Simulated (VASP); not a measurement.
# SnAs (Fm-3m) in VASP: a series of runs

Runs on SnAs. Level: PBEsol. Tasks: single point.

Everything below comes from runs of VASP 6.6.1. Logs are shortened: lines on timing, memory, paths and dates and some standing lists are left out, and cuts for length are marked.

## Step 1: The cell of the first run

The structure is cubic, space group Fm-3m (No. 225). The conventional cell has a = 5.770 Å, b = 5.770 Å, c = 5.770 Å, α = 90.00°, β = 90.00°, γ = 90.00°. Within 3.8 Å of Sn (site symmetry m-3m) lie 6 As at 2.88 Å. As (site symmetry m-3m) has 6 Sn at 2.88 Å within 3.8 Å.

## Step 2: Single point, PBEsol (24.01 Å³/atom)

INCAR

```
PREC     = Accurate       # precision mode
ENCUT    = 520            # plane-wave cutoff, eV
EDIFF    = 1E-7           # SCF threshold, eV
ISMEAR   = 0              # smearing method
SIGMA    = 0.1            # smearing width, eV
LREAL    = False          # projectors in reciprocal space
LASPH    = True           # aspherical terms in the spheres
NELM     = 80             # most SCF steps
ALGO     = Normal         # electronic algorithm
ISIF     = 2              # what is computed and relaxed
LWAVE    = False          # write WAVECAR
LCHARG   = False          # write CHGCAR
GGA      = PS             # functional
NBANDS   = 16             # bands
```

KPOINTS

```
Automatic mesh
0
Gamma
  12 12 12
```

POSCAR

```
SnAs
1.0
    0.0000000000      2.8847718731      2.8847718731
    2.8847718731      0.0000000000      2.8847718731
    2.8847718731      2.8847718731      0.0000000000
Sn As
1 1
Direct
    0.0000000000      0.0000000000      0.0000000000
    0.5000000000      0.5000000000      0.5000000000
```

Potentials or basis: VASP PAW PBE potentials, release 64 (Sn_d, As).

Command:

```sh
> cat potpaw_PBE.64/Sn_d/POTCAR potpaw_PBE.64/As/POTCAR > POTCAR
> mpirun -np 1 vasp_std > vasp.out
```

OUTCAR:

```text
PREC = Accurate
   ENCUT = 520
   EDIFF = 1E-7
   ISMEAR = 0
   LREAL = False
   LASPH = True
   NELM = 80
   ISIF = 2
   GGA = PS

 ion  position               nearest neighbor table
   1  0.000  0.000  0.000-   2 2.88   2 2.88   2 2.88   2 2.88   2 2.88   2 2.88
   2  0.500  0.500  0.500-   1 2.88   1 2.88   1 2.88   1 2.88   1 2.88   1 2.88

  LATTYP: Found a face centered cubic cell.
 ALAT       =     5.7695437462

  Lattice vectors:

 A1 = (   0.0000000000,   2.8847718731,   2.8847718731)
 A2 = (   2.8847718731,   0.0000000000,   2.8847718731)
 A3 = (   2.8847718731,   2.8847718731,   0.0000000000)

Analysis of symmetry for initial positions (statically):
=====================================================================
 Subroutine PRICEL returns:
 Original cell was already a primitive cell.

 Routine SETGRP: Setting up the symmetry group for a
 face centered cubic supercell.

 Subroutine GETGRP returns: Found 48 space group operations
 (whereof 48 operations were pure point group operations)
 out of a pool of 48 trial point group operations.

The static configuration has the point symmetry O_h .

Analysis of symmetry for dynamics (positions and initial velocities):
=====================================================================
 Subroutine PRICEL returns:
 Original cell was already a primitive cell.

 Routine SETGRP: Setting up the symmetry group for a
 face centered cubic supercell.

 Subroutine GETGRP returns: Found 48 space group operations
 (whereof 48 operations were pure point group operations)
 out of a pool of 48 trial point group operations.

The dynamic configuration has the point symmetry O_h .

 Subroutine INISYM returns: Found 48 space group operations
 (whereof 48 operations are pure point group operations),
 and found     1 'primitive' translations

----------------------------------------------------------------------------------------

                                     Primitive cell

  volume of cell :      48.0136

  direct lattice vectors                    reciprocal lattice vectors
     0.000000000  2.884771873  2.884771873    -0.173323931  0.173323931  0.173323931
     2.884771873  0.000000000  2.884771873     0.173323931 -0.173323931  0.173323931
     2.884771873  2.884771873  0.000000000     0.173323931  0.173323931 -0.173323931

  length of vectors
     4.079683507  4.079683507  4.079683507     0.300205854  0.300205854  0.300205854

  position of ions in fractional coordinates (direct lattice)
     0.000000000  0.000000000  0.000000000
     0.500000000  0.500000000  0.500000000

  ion indices of the primitive-cell ions
   primitive index   ion index
                 1           1
                 2           2

----------------------------------------------------------------------------------------

 KPOINTS: Automatic mesh

Automatic generation of k-mesh.
 Grid dimensions read from file:
 generate k-points for:   12   12   12

 Generating k-lattice:

  Cartesian coordinates                     Fractional coordinates (reciprocal lattice)
    -0.014443661  0.014443661  0.014443661     0.083333333  0.000000000  0.000000000
     0.014443661 -0.014443661  0.014443661     0.000000000  0.083333333  0.000000000
     0.014443661  0.014443661 -0.014443661     0.000000000  0.000000000  0.083333333

  Length of vectors
     0.025017155  0.025017155  0.025017155

  Shift w.r.t. Gamma in fractional coordinates (k-lattice)
     0.000000000  0.000000000  0.000000000

 Subroutine IBZKPT returns following result:
 ===========================================

 Found     72 irreducible k-points:

 Following reciprocal coordinates:
            Coordinates               Weight
  0.000000  0.000000  0.000000      1.000000
  0.083333  0.000000  0.000000      8.000000
  0.166667  0.000000  0.000000      8.000000
  0.250000  0.000000  0.000000      8.000000
  0.333333  0.000000  0.000000      8.000000
  0.416667  0.000000  0.000000      8.000000
[... 16 lines left out ...]
  0.500000  0.166667  0.000000     24.000000
 -0.416667  0.166667  0.000000     24.000000
 [... further k-points ...]
   k-points           NKPTS =     72   k-points in BZ     NKDIM =     72   number of bands    NBANDS=     16
   number of dos      NEDOS =    301   number of ions     NIONS =      2
   total plane-waves  NPLWV =  27000
   dimension x,y,z NGX =    30 NGY =   30 NGZ =   30
   dimension x,y,z NGXF=    60 NGYF=   60 NGZF=   60
   ions per type =               1   1
   NGX,Y,Z   is equivalent  to a cutoff of  12.22, 12.22, 12.22 a.u.
   NGXF,Y,Z  is equivalent  to a cutoff of  24.45, 24.45, 24.45 a.u.
 SYSTEM =  unknown system
   PREC   = accura    normal or accurate (medium, high low for compatibility)
   ISTART =      0    job   : 0-new  1-cont  2-samecut
   ICHARG =      2    charge: 1-file 2-atom 10-const
   ISPIN  =      1    spin polarized calculation?
   LNONCOLLINEAR =      F non collinear calculations
   LSORBIT =      F    spin-orbit coupling
   LASPH  =      T    aspherical Exc in radial PAW
   ENCUT  =  520.0 eV  38.22 Ry    6.18 a.u.   7.59  7.59  7.59*2*pi/ulx,y,z
   NELM   =     80;   NELMIN=  2; NELMDL= -5     # of ELM steps
   EDIFF  = 0.1E-06   stopping-criterion for ELM
   LREAL  =      F    real-space projection
   EDIFFG = 0.1E-05   stopping-criterion for IOM
   NSW    =      0    number of steps for IOM
   IBRION =     -1    ionic relax: 0-MD 1-quasi-New 2-CG
   NFREE  =      0    steps in history (QN), initial steepest desc. (CG)
   ISIF   =      2    stress and relaxation
   ISYM   =      2    0-nonsym 1-usesym 2-fastsym
   POTIM  = 0.5000    time-step for ionic-motion
   TEBEG  =    0.0;   TEEND  =   0.0 temperature during run
   PSTRESS=    0.0 pullay stress
   NELECT =      19.0000    total number of electrons
   NUPDOWN=      -1.0000    fix difference up-down
   EMIN   =  10.00;   EMAX   =-10.00  energy-range for DOS
   EFERMI =   0.00;   METHOD = LEGACY
   ISMEAR =     0;   SIGMA  =   0.10  broadening in eV -4-tet -1-fermi 0-gaus
   EFERMI_NEDOS =   21; number of points for ismear=-14 and -15
   IALGO  =     38    algorithm
   IMIX   =      4    mixing-type and parameters
     AMIX     =   0.40;   BMIX     =  1.00
     AMIX_MAG =   1.60;   BMIX_MAG =  1.00
  volume/ion in A,a.u.               =      24.01       162.01
  Fermi-wavevector in a.u.,A,eV,Ry     =   1.201908  2.271277 19.654743  1.444583
  Thomas-Fermi vector in A             =   2.337704
   LORBIT       =      0    0 simple, 1 ext, 2 COOP (PROOUT), +10 PAW based schemes
   GGA     = PS    functional components
   LHFCALC =     F    Hartree Fock is set to
   AEXX    =    0.0000 exact exchange contribution
   IVDW    =     0    specifies the selected vdW correction
   LEPSILON=     F    determine dielectric tensor
   LRPA    =     F    only Hartree local field effects (RPA)
 non-spin polarized calculation
 Gauss-broadening in eV      SIGMA  =   0.10
  energy-cutoff  :      520.00
  volume of cell :       48.01
 maximum number of plane-waves:      1308
   NGX = 15   NGY = 15   NGZ = 15

 number of electron      18.9999991 magnetization

 Free energy of the ion-electron system (eV)
  ---------------------------------------------------
  ext. energy  EPLUGINS =         0.00000000
  ---------------------------------------------------
  free energy    TOTEN  =        -9.54350822 eV

  energy without entropy =       -9.54136507  energy(sigma->0) =       -9.54243664

 E-fermi :   6.6405     XC(G=0): -10.3548

 val. band max:        6.6103448747   @ k =  -0.4167   0.2500   0.0833
 cond. band min:       6.7030998331   @ k =  -0.0833   0.0833   0.0000
 fundamental gap:      0.0927549584
 Fermi energy:         6.6404856768

 k-point     1 :       0.0000    0.0000    0.0000
  band No.  band energies     occupation
      1     -14.8104      2.00000
      2     -14.8104      2.00000
      3     -14.8007      2.00000
      4     -14.8007      2.00000
      5     -14.8007      2.00000
      6      -6.3725      2.00000
[... 8 lines left out ...]
     15      12.6323      0.00000
     16      12.6323      0.00000

 k-point     2 :       0.0833    0.0000    0.0000
  band No.  band energies     occupation
      1     -14.8110      2.00000
      2     -14.8110      2.00000
      3     -14.8004      2.00000
      4     -14.7995      2.00000
      5     -14.7995      2.00000
      6      -6.2914      2.00000
[... 8 lines left out ...]
     15      12.8397      0.00000
     16      12.8397      0.00000

 k-point     3 :       0.1667    0.0000    0.0000
  band No.  band energies     occupation
      1     -14.8132      2.00000
      2     -14.8132      2.00000
      3     -14.7998      2.00000
      4     -14.7960      2.00000
      5     -14.7960      2.00000
      6      -6.0511      2.00000
[... 8 lines left out ...]
     15      13.3540      0.00000
     16      13.3540      0.00000

 k-point     4 :       0.2500    0.0000    0.0000
  band No.  band energies     occupation
      1     -14.8165      2.00000
      2     -14.8165      2.00000
      3     -14.7990      2.00000
      4     -14.7908      2.00000
      5     -14.7908      2.00000
      6      -5.6630      2.00000
[... 8 lines left out ...]
     15      14.1544      0.00000
     16      14.1544      0.00000
[... 324 lines left out ...]
 k-point    22 :       0.4167    0.1667    0.0000
  band No.  band energies     occupation
      1     -14.8301      2.00000
      2     -14.8131      2.00000
      3     -14.7997      2.00000
      4     -14.7846      2.00000
      5     -14.7796      2.00000
      6      -4.7314      2.00000
[... 8 lines left out ...]
     15      16.9545      0.00000
     16      17.4498      0.00000

 k-point    23 :       0.5000    0.1667    0.0000
  band No.  band energies     occupation
      1     -14.8303      2.00000
      2     -14.8164      2.00000
      3     -14.7964      2.00000
      4     -14.7837      2.00000
      5     -14.7782      2.00000
      6      -4.2781      2.00000
[... 8 lines left out ...]
     15      17.1134      0.00000
     16      17.6800      0.00000

 k-point    24 :      -0.4167    0.1667    0.0000
  band No.  band energies     occupation
      1     -14.8283      2.00000
      2     -14.8188      2.00000
      3     -14.7943      2.00000
      4     -14.7835      2.00000
      5     -14.7797      2.00000
      6      -4.1902      2.00000
[... 8 lines left out ...]
     15      15.9014      0.00000
     16      16.2900      0.00000

 [... further k-points ...]

------------------------ aborting loop because EDIFF is reached ----------------------------------------

  FORCE on cell =-STRESS in cart. coord.  units (eV):
  Direction    XX          YY          ZZ          XY          YZ          ZX
  --------------------------------------------------------------------------------------
  -------------------------------------------------------------------------------------
  Total       -0.5910114     -0.5910114     -0.5910114     -0.0000000     -0.0000000      0.0000000
  in kB      -19.7215956    -19.7215956    -19.7215956     -0.0000000     -0.0000000      0.0000000
  external PRESSURE =     -19.7215956 kB  Pullay stress =       0.0000000 kB

 VOLUME and BASIS-vectors are now :
 -----------------------------------------------------------------------------
  energy-cutoff  :      520.00
  volume of cell :       48.01
      direct lattice vectors                 reciprocal lattice vectors
     0.000000000  2.884771873  2.884771873    -0.173323931  0.173323931  0.173323931
     2.884771873  0.000000000  2.884771873     0.173323931 -0.173323931  0.173323931
     2.884771873  2.884771873  0.000000000     0.173323931  0.173323931 -0.173323931

 POSITION                                       TOTAL-FORCE (eV/Angst)
 -----------------------------------------------------------------------------------
      0.00000      0.00000      0.00000        -0.000000      0.000000     -0.000000
      2.88477      2.88477      2.88477         0.000000     -0.000000      0.000000
 -----------------------------------------------------------------------------------
    total drift:                               -0.000000      0.000000      0.000000

  FREE ENERGIE OF THE ION-ELECTRON SYSTEM (eV)
  ---------------------------------------------------
  free  energy   TOTEN  =        -9.5435082179 eV

  energy  without entropy=       -9.5413650672  energy(sigma->0) =       -9.54243664
```

Run time: 51 s. Hardware: 1 thread of AMD EPYC 7R13 (Zen 3), shared host; peak memory 0.18 GiB.

Results:

```yaml
Free_energy: -9.5435 eV
Pressure: -2.0 GPa
Band_gap_on_the_k_mesh: zero (an odd number of electrons rules out a gap without spin polarisation)
```

Caveat: the PAW data sets were made with another functional, which shifts forces and pressure a little; spin-orbit coupling is left out, which moves the levels of the heavy elements.

## Step 3: Single point, PBEsol (24.71 Å³/atom)

This run uses another cell than the first one, of 24.71 Å³/atom.

INCAR

```
ALGO = Normal ; EDIFF = 1E-6
ENCUT = 520 ; GGA = PS
ISIF = 2 ; ISMEAR = 0
LASPH = True ; LCHARG = False
LREAL = False ; LWAVE = False
NBANDS = 16 ; NELM = 100
PREC = Accurate ; SIGMA = 0.1
```

KPOINTS

```
k-points
0
Gamma
  12 12 12
```

POSCAR

```
SnAs
1.0
    0.0000000000      2.9125117659      2.9125117659
    2.9125117659      0.0000000000      2.9125117659
    2.9125117659      2.9125117659      0.0000000000
Sn As
1 1
Direct
    0.0000000000      0.0000000000      0.0000000000
    0.5000000000      0.5000000000      0.5000000000
```

Potentials or basis: VASP PAW PBE potentials, release 64 (Sn_d, As).

Command:

```sh
> cat potpaw_PBE.64/Sn_d/POTCAR potpaw_PBE.64/As/POTCAR > POTCAR
> mpirun -np 1 vasp_std > vasp.out
```

Run time: 49 s. Hardware: 1 thread of AMD EPYC 7R13 (Zen 3), shared host; peak memory 0.18 GiB.

The run converged. Its results:

| Property | Result |
| --- | --- |
| Free energy | -9.5191 eV |
| Pressure | -3.7 GPa |
| Band gap on the k mesh | zero (an odd number of electrons rules out a gap without spin polarisation) |

Levels at points of the mesh, in eV from the Fermi level:
| k point | band 6 | band 7 | band 8 | band 9 | band 10 | band 11 | band 12 | band 13 | band 14 | band 15 |
| --- | --- | --- | --- | --- | --- | --- | --- | --- | --- | --- |
| (0.00, 0.00, 0.00) | -12.77 | -3.02 | -1.00 | -1.00 | -1.00 | 5.25 | 5.25 | 5.25 | 6.02 | 6.02 |
| (0.50, 0.00, 0.00) | -10.85 | -8.21 | -0.54 | -0.54 | 0.81 | 1.38 | 1.38 | 2.14 | 9.52 | 10.83 |
| (0.50, 0.50, 0.00) | -10.37 | -5.57 | -5.47 | -3.08 | -3.08 | 2.84 | 7.15 | 7.15 | 8.57 | 11.41 |

Caveat: the cell stands under tension; the PAW data sets were made with another functional, which shifts forces and pressure a little; spin-orbit coupling is left out, which moves the levels of the heavy elements.

## Step 4: Single point, PBEsol (25.64 Å³/atom)

This run uses another cell than the first one, of 25.64 Å³/atom.

INCAR

```
PREC     = Accurate       # precision mode
ENCUT    = 520            # plane-wave cutoff, eV
EDIFF    = 1E-7           # SCF threshold, eV
ISMEAR   = 0              # smearing method
SIGMA    = 0.1            # smearing width, eV
LREAL    = F              # projectors in reciprocal space
LASPH    = T              # aspherical terms in the spheres
NELM     = 60             # most SCF steps
ALGO     = Normal         # electronic algorithm
ISIF     = 2              # what is computed and relaxed
LWAVE    = F              # write WAVECAR
LCHARG   = F              # write CHGCAR
GGA      = PS             # functional
NBANDS   = 16             # bands
```

KPOINTS

```
Automatic mesh
0
Gamma
  12 12 12
```

POSCAR

```
SnAs
1.0
    0.0000000000      2.9486957361      2.9486957361
    2.9486957361      0.0000000000      2.9486957361
    2.9486957361      2.9486957361      0.0000000000
Sn As
1 1
Direct
    0.0000000000      0.0000000000      0.0000000000
    0.5000000000      0.5000000000      0.5000000000
```

Command:

```sh
> cat potpaw_PBE.64/Sn_d/POTCAR potpaw_PBE.64/As/POTCAR > POTCAR
> mpirun -np 1 vasp_std > vasp.out
```

Run time: 54 s. Hardware: 1 thread of AMD EPYC 7R13 (Zen 3), shared host; peak memory 0.18 GiB.

It converged, with:

| Item | Value |
| --- | --- |
| Free energy | -9.4657 eV |
| Pressure | -5.5 GPa |
| Band gap on the k mesh | zero (an odd number of electrons rules out a gap without spin polarisation) |

Levels at points of the mesh, in eV from the Fermi level:
```tsv
k point	band 6	band 7	band 8	band 9	band 10	band 11	band 12	band 13	band 14	band 15
(0.00, 0.00, 0.00)	-12.47	-3.22	-0.91	-0.91	-0.91	5.12	5.12	5.12	6.07	6.07
(0.50, 0.00, 0.00)	-10.66	-8.00	-0.47	-0.47	0.81	1.42	1.42	2.00	9.37	10.77
(0.50, 0.50, 0.00)	-10.23	-5.56	-5.20	-2.90	-2.90	2.97	6.91	6.91	8.27	11.26
```

Caveat: the cell stands under tension; the PAW data sets were made with another functional, which shifts forces and pressure a little; spin-orbit coupling is left out, which moves the levels of the heavy elements.

## Step 5: The runs side by side

| cell | gap on the mesh (eV) | pressure (GPa) |
| --- | --- | --- |
| a = 4.080 Å, angles 60.0°, 2 atoms | none | -2.0 |
| a = 4.119 Å, angles 60.0°, 2 atoms | none | -3.7 |
| a = 4.170 Å, angles 60.0°, 2 atoms | none | -5.5 |

Alike in all rows: task single point; level PBEsol; potentials or basis VASP PAW PBE potentials, release 64 (Sn_d, As); no spin polarisation; k mesh 12 × 12 × 12; cutoff (eV) 520; smearing gaussian 0.1 eV.

Caveats: the PAW data sets were made with another functional, which shifts forces and pressure a little; spin-orbit coupling is left out, which moves the levels of the heavy elements; the cell stands under tension (at least some runs).

Total energies depend on the potentials used, so only differences within one code and one set of settings carry meaning.
